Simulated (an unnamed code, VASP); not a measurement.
# CoCuAs2: VASP beside the unnamed code, part 2 of 2

Wanted: the spread between two codes on one cell, functional and k mesh. The cell is invented: As first built, before any earlier steps moved the atoms (in the runner's words): it takes the CoNiAs2 structure with some of its atoms replaced by other elements, volume scaled by an estimate. It may not be a known or stable phase. The cell is taken from a series of VASP runs on this material, whose earlier steps may have relaxed, scaled or displaced it; both programs get it as it stands.

VASP 6.6.1 and the unnamed code.

So far: The starting structure; VASP: relaxation of cell and atoms, PBE, DFT+U.

### Step 3. The unnamed code: relaxation of cell and atoms, PBE, DFT+U

Level of this step: the unnamed code beside VASP: Kohn-Sham DFT, plane waves, PBE, DFT+U (unnamed code).

The unnamed code runs on its default PAW (the set named soft_2) files.

The same cell, functional, mesh and smearing now go to the unnamed code, which takes its cutoff from its data sets.

Input file input.yaml:

```yaml
crystal:
  lattice:
    - [3.7778510111, 0.0, 0.0]
    - [-1.8889255055, 3.2717150692, 0.0]
    - [0.0, 0.0, 5.001936443]
  atoms:
    - { symbol: As, position: [0.66666667, 0.33333333, 0.2864302301] }
    - { symbol: As, position: [0.33333333, 0.66666667, 0.7135697699] }
    - { symbol: Cu, position: [0.0, 0.0, 0.0], spin: 0.6 }
    - { symbol: Co, position: [0.0, 0.0, 0.5], spin: -2.0 }
hamiltonian:
  xc: pbe
  pseudopotentials: { kind: paw }
  hubbard:
    sites:
      - { species: Cu, l: d, u_eff: 5.0 }
      - { species: Co, l: d, u_eff: 4.5 }
magnetization:
  spin_polarized: true
kpoints:
  mp_grid: { grid: [6, 6, 4] }
scf:
  occupations: { method: gaussian, width: 0.05 }
relax:
  f_tol: 0.01
  max_steps: 60
  cell: { stress_tol: 0.05 }
output:
  forces: true
  stress: true
  write_density: true
  write_potential: true
  elf: true
  volumetric_format: npy
```

On the command line:

```console
$ dft run input.yaml --threads 4 --pin off --max-ram 9216MiB --backend cpu --events-out ev --progress --plain --runs-dir out
```

Numbers of over 12 decimals in the logs are rounded to 6 here.

Output:

```text
As: projections on atomic orbitals take those of the free atom [Ar] 3d10 4s2 4p3, of charge +0.00 (hamiltonian.pseudopotentials.projection_atoms); the dataset's partial waves leave at most 1.7e-6 of an orbital's norm unspanned inside its sphere
Cu: projections on atomic orbitals take those of the free atom [Ne] 3s2 3p6 3d10 4s1, of charge +0.00 (hamiltonian.pseudopotentials.projection_atoms); the dataset's partial waves leave at most 2.0e-6 of an orbital's norm unspanned inside its sphere
Co: projections on atomic orbitals take those of the free atom [Ne] 3s2 3p6 3d7 4s2, of charge +0.00 (hamiltonian.pseudopotentials.projection_atoms); the dataset's partial waves leave at most 1.4e-6 of an orbital's norm unspanned inside its sphere
Engine: dft, x86_64-unknown-linux-gnu
Pseudopotentials: kind: paw
Pseudopotential: As, paw, valence charge 15, recommended cutoff 420 eV (normal), As.paw
Pseudopotential: Cu, paw, valence charge 19, recommended cutoff 420 eV (normal), Cu.paw
Pseudopotential: Co, paw, valence charge 17, recommended cutoff 420 eV (normal), Co.paw
Functional definition: PBE
  parameter kappa = 0.804
  parameter beta = 0.066725
  exchange = pbe_x(kappa = kappa, mu = beta*pi^2/3)
  correlation = pbe_c(beta = beta)
Crystal: 4 atoms, lattice volume = 61.824 Å³
Basis set: ecut = 420 eV, 1229 PW (Γ), exchange–correlation on 54×54×72 points (8 copies of the dense FFT grid, shifted against one another)
Bands: 42, of which v1, the nominal top of the filled ones, is band 33 counted from 1 (32 counted from 0)
Symmetry: 12 space group operations
Space group: P-3m1 (ITA 164), of the structure as read, at distance tolerance 4.0e-5 Å
Magnetic group: BNS 164.85 (UNI 1315), of the structure as read, at distance tolerance 4.0e-5 Å
k-points: 24 of 144
Non-local potential: As, projectors of the file, l = 0: 2, l = 1: 2, l = 2: 3, l = 3: 1
Non-local potential: Cu, projectors of the file, l = 0: 3, l = 1: 2, l = 2: 3, l = 3: 1
Non-local potential: Co, projectors of the file, l = 0: 3, l = 1: 2, l = 2: 3, l = 3: 1
PAW form: soft (Blöchl's): semilocal exchange-correlation on the pseudo side does not see the compensation charge
PAW one-centre angular grid: As, 590 points (default); XC on 64 Gauss nodes
PAW one-centre angular grid: Cu, 590 points (default); XC on 64 Gauss nodes
PAW one-centre angular grid: Co, 590 points (default); XC on 64 Gauss nodes
Initial density: superposition of atomic densities (chi_scale 0.1, normalization cell)
Starting moments: Σ|m| = 2.6 μB on 2 of 4 sites
Initial wavefunctions: pseudopotential atomic-orbital guess
Functional: x = pbe(κ = 0.804, μ = 0.219515), c = pbe(β = 0.066725)
SCF iter   1: F=—  HF=-21462.918490 eV  |F-HF|=—  |Δ(HF+E_count)|=         —  Δρ=1.96e-1 (↑1.96e-1 ↓8.52e-2)  dr2=4.21e1  dr2_m=3.28e0  M=-0.378 μB ∫|m|=0.781 μB  β_m=0.30  ethr=3.10e-3  ⟨swp⟩=5.6  Hψ=6920  notcnv=0  defer=8
preconditioner: auto → Kerker (q_TF=auto, 2.758 Å⁻¹)  [metal: Δε(μ)=0.015 eV  Ē_g=10.232 eV  σ=0.050 eV  W_gap=0.17  n_scr=22 (ndim 8)  ℏωp=25.9 eV  f_vac=0.000  D(μ)=3.92/eV (n_scr^D=40)]
spin=Collinear: Kerker preconditioning applied to the charge; magnetization (m = ρ↑ − ρ↓) channel mixes plain (no charge-response kernel on spin).
SCF iter   2: F=—  HF=-21461.121523 eV  |F-HF|=—  |Δ(HF+E_count)|=    1.80e0  Δρ=7.17e-2 (↑5.88e-2 ↓7.17e-2)  dr2=4.44e0  dr2_m=6.49e-2  M=-1.056 μB ∫|m|=1.655 μB  β_m=0.30  ethr=3.10e-3  ⟨swp⟩=3.4  Hψ=4554  notcnv=0  defer=164
preconditioner: auto → Resta (q_TF=auto, 2.758 Å⁻¹)  ε∞=7.1  [insulator: Δε(μ)=0.054 eV  Ē_g=10.443 eV  σ=0.050 eV  W_gap=0.53  n_scr=22 (ndim 8)  ℏωp=25.9 eV  f_vac=0.000  D(μ)=1.56/eV (n_scr^D=8)  ε∞_Penn≈7.1]
spin=Collinear: Resta preconditioning applied to the charge; magnetization (m = ρ↑ − ρ↓) channel mixes plain (no charge-response kernel on spin).
SCF iter   3: F=—  HF=-21460.294986 eV  |F-HF|=—  |Δ(HF+E_count)|=   8.27e-1  Δρ=4.00e-2 (↑4.00e-2 ↓1.91e-2)  dr2=2.07e0  dr2_m=3.46e-1  M=-0.803 μB ∫|m|=1.273 μB  β_m=0.30  ethr=3.10e-3  ⟨swp⟩=2.9  Hψ=4369  notcnv=0  defer=168
SCF iter   4: F=—  HF=-21460.100007 eV  |F-HF|=—  |Δ(HF+E_count)|=   1.95e-1  Δρ=2.77e-2 (↑2.09e-2 ↓2.77e-2)  dr2=7.21e-1  dr2_m=4.09e-2  M=-1.011 μB ∫|m|=1.467 μB  β_m=0.30  ethr=3.10e-3  ⟨swp⟩=2.1  Hψ=3051  notcnv=0  defer=169
SCF iter   5: F=—  HF=-21460.169426 eV  |F-HF|=—  |Δ(HF+E_count)|=   6.94e-2  Δρ=2.22e-2 (↑1.86e-2 ↓2.22e-2)  dr2=8.82e-1  dr2_m=1.99e-2  M=-0.991 μB ∫|m|=1.526 μB  β_m=0.30  ethr=1.09e-3  ⟨swp⟩=2.5  Hψ=2712  notcnv=0  defer=169
Mixer restart at iter 5: flushing history
spin-set hold released at iteration 5 (site moments contracting): the magnetisation degrees of freedom join the quasi-Newton model from the next iteration; the mixer history was flushed
SCF iter   6: F=—  HF=-21460.199354 eV  |F-HF|=—  |Δ(HF+E_count)|=   2.99e-2  Δρ=1.70e-2 (↑1.70e-2 ↓5.52e-3)  dr2=9.93e-2  dr2_m=4.32e-2  M=-0.901 μB ∫|m|=1.410 μB  β_m=0.30  ethr=1.09e-3  ⟨swp⟩=2.3  Hψ=2734  notcnv=0  defer=180
SCF iter   7: F=—  HF=-21460.798612 eV  |F-HF|=—  |Δ(HF+E_count)|=         —  Δρ=2.33e-2 (↑2.33e-2 ↓4.27e-3)  dr2=1.16e-1  dr2_m=8.47e-2  M=-0.787 μB ∫|m|=1.484 μB  β_m=1.00  ethr=1.50e-4  ⟨swp⟩=2.9  Hψ=3685  notcnv=0  defer=180
[...]
SCF iter   3: F=-21460.426717 eV  HF=-21460.426717 eV  |F-HF|=3.05e-9  |Δ(HF+E_count)|=   4.23e-8  Δρ=1.55e-6 (↑1.55e-6 ↓1.28e-6)  dr2=3.36e-9  dr2_m=5.92e-11  M=-1.044 μB ∫|m|=1.950 μB  ethr=1.52e-10  ⟨swp⟩=1.0  Hψ=5280  notcnv=0
iter 1 solved again at ethr=1.00e-12 eV; its pass at ethr=1.52e-6 eV (dr2=3.45e-10 eV) is discarded
SCF iter   1: F=—  HF=-21460.426717 eV  |F-HF|=—  |Δ(HF+E_count)|=         —  Δρ=6.70e-7 (↑6.70e-7 ↓4.86e-7)  dr2=3.45e-10  dr2_m=9.64e-11  M=-1.044 μB ∫|m|=1.950 μB  ethr=1.00e-12  ⟨swp⟩=1.0  Hψ=9130  notcnv=0
spin=Collinear: Kerker preconditioning applied to the charge; magnetization (m = ρ↑ − ρ↓) channel mixes plain (no charge-response kernel on spin).
SCF iter   2: F=—  HF=-21460.791738 eV  |F-HF|=—  |Δ(HF+E_count)|=   3.65e-1  Δρ=4.20e-2 (↑3.92e-2 ↓4.20e-2)  dr2=3.52e0  dr2_m=6.82e-3  M=-1.230 μB ∫|m|=2.033 μB  ethr=1.52e-6  ⟨swp⟩=1.2  Hψ=10340  notcnv=0
SCF iter   3: F=—  HF=-21460.435455 eV  |F-HF|=—  |Δ(HF+E_count)|=   3.56e-1  Δρ=6.08e-3 (↑6.08e-3 ↓6.02e-3)  dr2=8.64e-2  dr2_m=1.89e-4  M=-1.070 μB ∫|m|=1.950 μB  ethr=1.52e-6  ⟨swp⟩=1.7  Hψ=6738  notcnv=0
SCF iter   4: F=—  HF=-21460.427042 eV  |F-HF|=—  |Δ(HF+E_count)|=   8.41e-3  Δρ=1.59e-3 (↑1.59e-3 ↓1.08e-3)  dr2=4.32e-3  dr2_m=5.12e-5  M=-1.052 μB ∫|m|=1.944 μB  ethr=1.52e-6  ⟨swp⟩=1.0  Hψ=6407  notcnv=0
SCF iter   5: F=—  HF=-21460.426760 eV  |F-HF|=—  |Δ(HF+E_count)|=   2.82e-4  Δρ=4.54e-4 (↑4.10e-4 ↓4.54e-4)  dr2=3.76e-4  dr2_m=8.25e-7  M=-1.045 μB ∫|m|=1.951 μB  ethr=1.52e-6  ⟨swp⟩=1.0  Hψ=4485  notcnv=0
iter 1 solved again at ethr=1.00e-12 eV; its pass at ethr=1.52e-6 eV (dr2=3.45e-10 eV) is discarded
SCF iter   1: F=—  HF=-21460.426717 eV  |F-HF|=—  |Δ(HF+E_count)|=         —  Δρ=6.70e-7 (↑6.70e-7 ↓4.86e-7)  dr2=3.45e-10  dr2_m=9.64e-11  M=-1.044 μB ∫|m|=1.950 μB  ethr=1.00e-12  ⟨swp⟩=1.0  Hψ=9130  notcnv=0
spin=Collinear: Kerker preconditioning applied to the charge; magnetization (m = ρ↑ − ρ↓) channel mixes plain (no charge-response kernel on spin).
SCF iter   2: F=—  HF=-21470.446497 eV  |F-HF|=—  |Δ(HF+E_count)|=    1.00e1  Δρ=3.10e-1 (↑3.10e-1 ↓1.00e-1)  dr2=8.98e1  dr2_m=6.99e0  M=-0.122 μB ∫|m|=0.422 μB  ethr=1.52e-6  ⟨swp⟩=1.3  Hψ=11826  notcnv=0
SCF iter   3: F=—  HF=-21460.606424 eV  |F-HF|=—  |Δ(HF+E_count)|=    9.84e0  Δρ=3.58e-2 (↑3.58e-2 ↓2.58e-2)  dr2=2.18e0  dr2_m=1.71e-2  M=-1.278 μB ∫|m|=2.119 μB  ethr=1.75e-5  ⟨swp⟩=1.0  Hψ=7894  notcnv=0
SCF iter   4: F=—  HF=-21460.382823 eV  |F-HF|=—  |Δ(HF+E_count)|=   2.24e-1  Δρ=1.66e-3 (↑1.01e-3 ↓1.66e-3)  dr2=9.69e-4  dr2_m=7.74e-4  M=-1.342 μB ∫|m|=2.082 μB  ethr=1.92e-6  ⟨swp⟩=1.0  Hψ=6523  notcnv=0
a single-point calculation of the run's input, under the relaxation's own `scf.mixing.negative_modes` where the relaxation goes by `scf.lower_state_search: light` itself or types `scf.max_iter`, was made at the relaxed geometry, from the atoms, in 37 SCF iterations in all. It converged +0.0 meV from the relaxation's final energy, with moments (0.11, 0.11, 0.02, -1.45 Bohr magnetons, atom by atom), which does not count as lower, and the relaxation's result stands. No further magnetic order was relaxed to its end, and one can end lower (see `relax.adjacent_minimum`).
SCF converged after 10 iterations
Magnetization: -1.0441 μB (32.4779 up, 33.5221 down)
Absolute magnetization: 1.9542 μB (∫|ρ↑−ρ↓|, with the PAW one-centre terms)
Spin contamination: 0.4229 ħ² per cell (⟨S²⟩ above its minimum at these occupations)
Per-site moments (μB) at R_I (Å): [(0.107653, 1.032190), (0.107653, 1.032190), (0.020980, 1.031160), (-1.449591, 1.031160)]
Free energy (F): -21460.426717 eV
Harris-Foulkes:  -21460.426717 eV  (|F-HF|=1.46e-11)
Internal energy: -21460.425045 eV  (E = F + TS)
E sigma→0 (E₀):  -21460.425881 eV
Entropy (-TS):   -0.001673 eV (-0.418 meV/atom)
Fermi energy:    12.638834 eV
--- Per-component energies (eV) ---
  E_band       = -1180.220461
  E_kinetic    = 957.693991
  E_local      = -11353.507307  (includes V_loc(G=0)·N_el)
  E_nonlocal   = -477.992843
  E_hartree    = 5353.661114
  E_xc         = -404.253245
  E_vxc        = -475.646325  (∫ρ·V_xc dr)
  E_hubbard    = 2.203839  (on-site DFT+U / exact-exchange correction)
  E_vhub       = -37.752673  (the Hubbard potential's part of the band-sum identity)
  E_paw        = -6862.019597  (= ΣΔE_a)
  E_vpaw       = -500.337816  (= ΣTr[D̂ρ^β])
  E_aug_tail   = 0.000371  (compensation charges beyond the density's cutoff)
  E_ewald      = -8676.211368
  E_smearing   = -0.001673  (= −TS)
  E_closure    = 0.000000  (closes the sum)
  Σ components = -21460.426717   (vs F -21460.426717, Δ=0.00e0)
--- Forces (eV/Å), atoms counted from 1 ---
  atom   1  As     0.00000000     0.00000000    -0.00021790
  atom   2  As    -0.00000000    -0.00000000     0.00021790
  atom   3  Cu     0.00000000     0.00000000     0.00000000
  atom   4  Co     0.00000000    -0.00000000     0.00000000
  max |Σ_I F_I| component: 1.45e-19 eV/Å
--- Stress (GPa, compression-positive) ---
        0.019463      -0.000000       0.000000
       -0.000000       0.019463       0.000000
        0.000000       0.000000      -0.005514
  P = ⅓ Tr σ = 0.0111 GPa (0.111 kbar)
--- Band table (eV; the first three rows and the last of 48) ---
  k-point 0 ↑: bands = [... 29 lower, 12.3697, 12.3697, 12.9604, 12.9604, 14.8559, 16.3964, 16.3964, 16.6425, ... 5 higher]
  k-point 1 ↑: bands = [... 29 lower, 11.9001, 11.9001, 13.4976, 13.4976, 13.8174, 16.5096, 16.5096, 16.8254, ... 5 higher]
  k-point 2 ↑: bands = [... 29 lower, 11.6341, 11.6341, 12.4415, 13.8304, 13.8304, 16.6642, 16.6642, 18.1439, ... 5 higher]
  k-point 23 ↓: bands = [... 29 lower, 9.3872, 9.5970, 9.5970, 10.4178, 10.4178, 15.9877, 15.9877, 19.7741, ... 5 higher]
--- Relaxed structure (9 steps of the walk, 8 accepted, 1 SCFs on fresh bases) ---
  F+E_penalty+E_count = -21460.42671733 eV   max|allowed force component| = 2.179e-4 eV/Å   (the final SCF, on the basis selected at the relaxed cell)
  cell:  # Å, volume = 65.3006 Å³
    - [3.883535, -2.9675064874429455e-11, -3.329700007609833e-18]
    - [-1.941768, 3.363240, 3.3297000076392155e-18]
    - [-4.40857711251861e-18, 2.5452931827456832e-18, 4.999565]
  atoms:
    - { symbol: As, position: [0.666667, 0.333333, 0.277799] }
    - { symbol: As, position: [0.333333, 0.666667, 0.722201] }
    - { symbol: Cu, position: [0, 0, 0] }
    - { symbol: Co, position: [0, 0.0, 0.5] }
```

Run time: 38 s. Hardware: 4 threads of AMD EPYC 9R14 (Zen 4), shared host; peak memory 0.92 GiB.

### Step 4. Comparison

Known differences besides the potentials themselves: U acts on the PAW sphere in VASP and on atomic orbitals in the unnamed code, so only states and trends compare; both relaxations stop at a tolerance, which leaves soft axes loose, and VASP keeps its plane-wave basis; the data sets hold 66 valence electrons in the unnamed code (default PAW (the set named soft_2) files) and 30 in VASP; the cutoff is 420 eV in the unnamed code and 400 eV in VASP; the unnamed code adds a Pulay correction to the stress that steers its cell, VASP none; site moments are counted in spheres of each program's own size. Total energies have different zeros and are not compared.

Compared:

```tsv
quantity	unnamed code	VASP	difference
volume (Å³)	65.30	61.86	+5.57 %
edge a after relaxation, in the typed setting (Å)	3.884	3.779	+2.78 %
edge c after relaxation, in the typed setting (Å)	5.000	5.003	-0.07 %
total moment (μB)	-1.04	-1.00	-0.05
moment on Co4 (μB)	-1.45	-1.33	-0.12
moment on As1 (μB)	0.11	0.09	+0.02
moment on As2 (μB)	0.11	0.09	+0.02
```

The walks stopped with 0.01 GPa left in the unnamed code and -0.05 GPa in VASP; each walk ends within a tolerance, so the volume difference is uncertain by about these residues over the bulk modulus, most in soft cells.

### Step 5. Summary of results

```yaml
difference_in_volume_relaxation_of_cell_and_atoms_pbe_dft_u: 5.6 %
```

**Reading.** The difference in volume is 5.6 % (relaxation of cell and atoms, PBE, DFT+U). How closely two codes agree says nothing of how well the functional describes the real material.

[Lines on the potential files, build, host, timing and source positions are cut from VASP's logs without a mark.]

[Logs are printed without paths, hosts, clocks, repeated set-up lines and the standing remarks that a program may print on its own settings, such as how far it seeks lower states.]

[Hosts, paths, dates, database ids (printed as entryN), source tags and the programs' standing remarks are cut or masked in the printed files.]
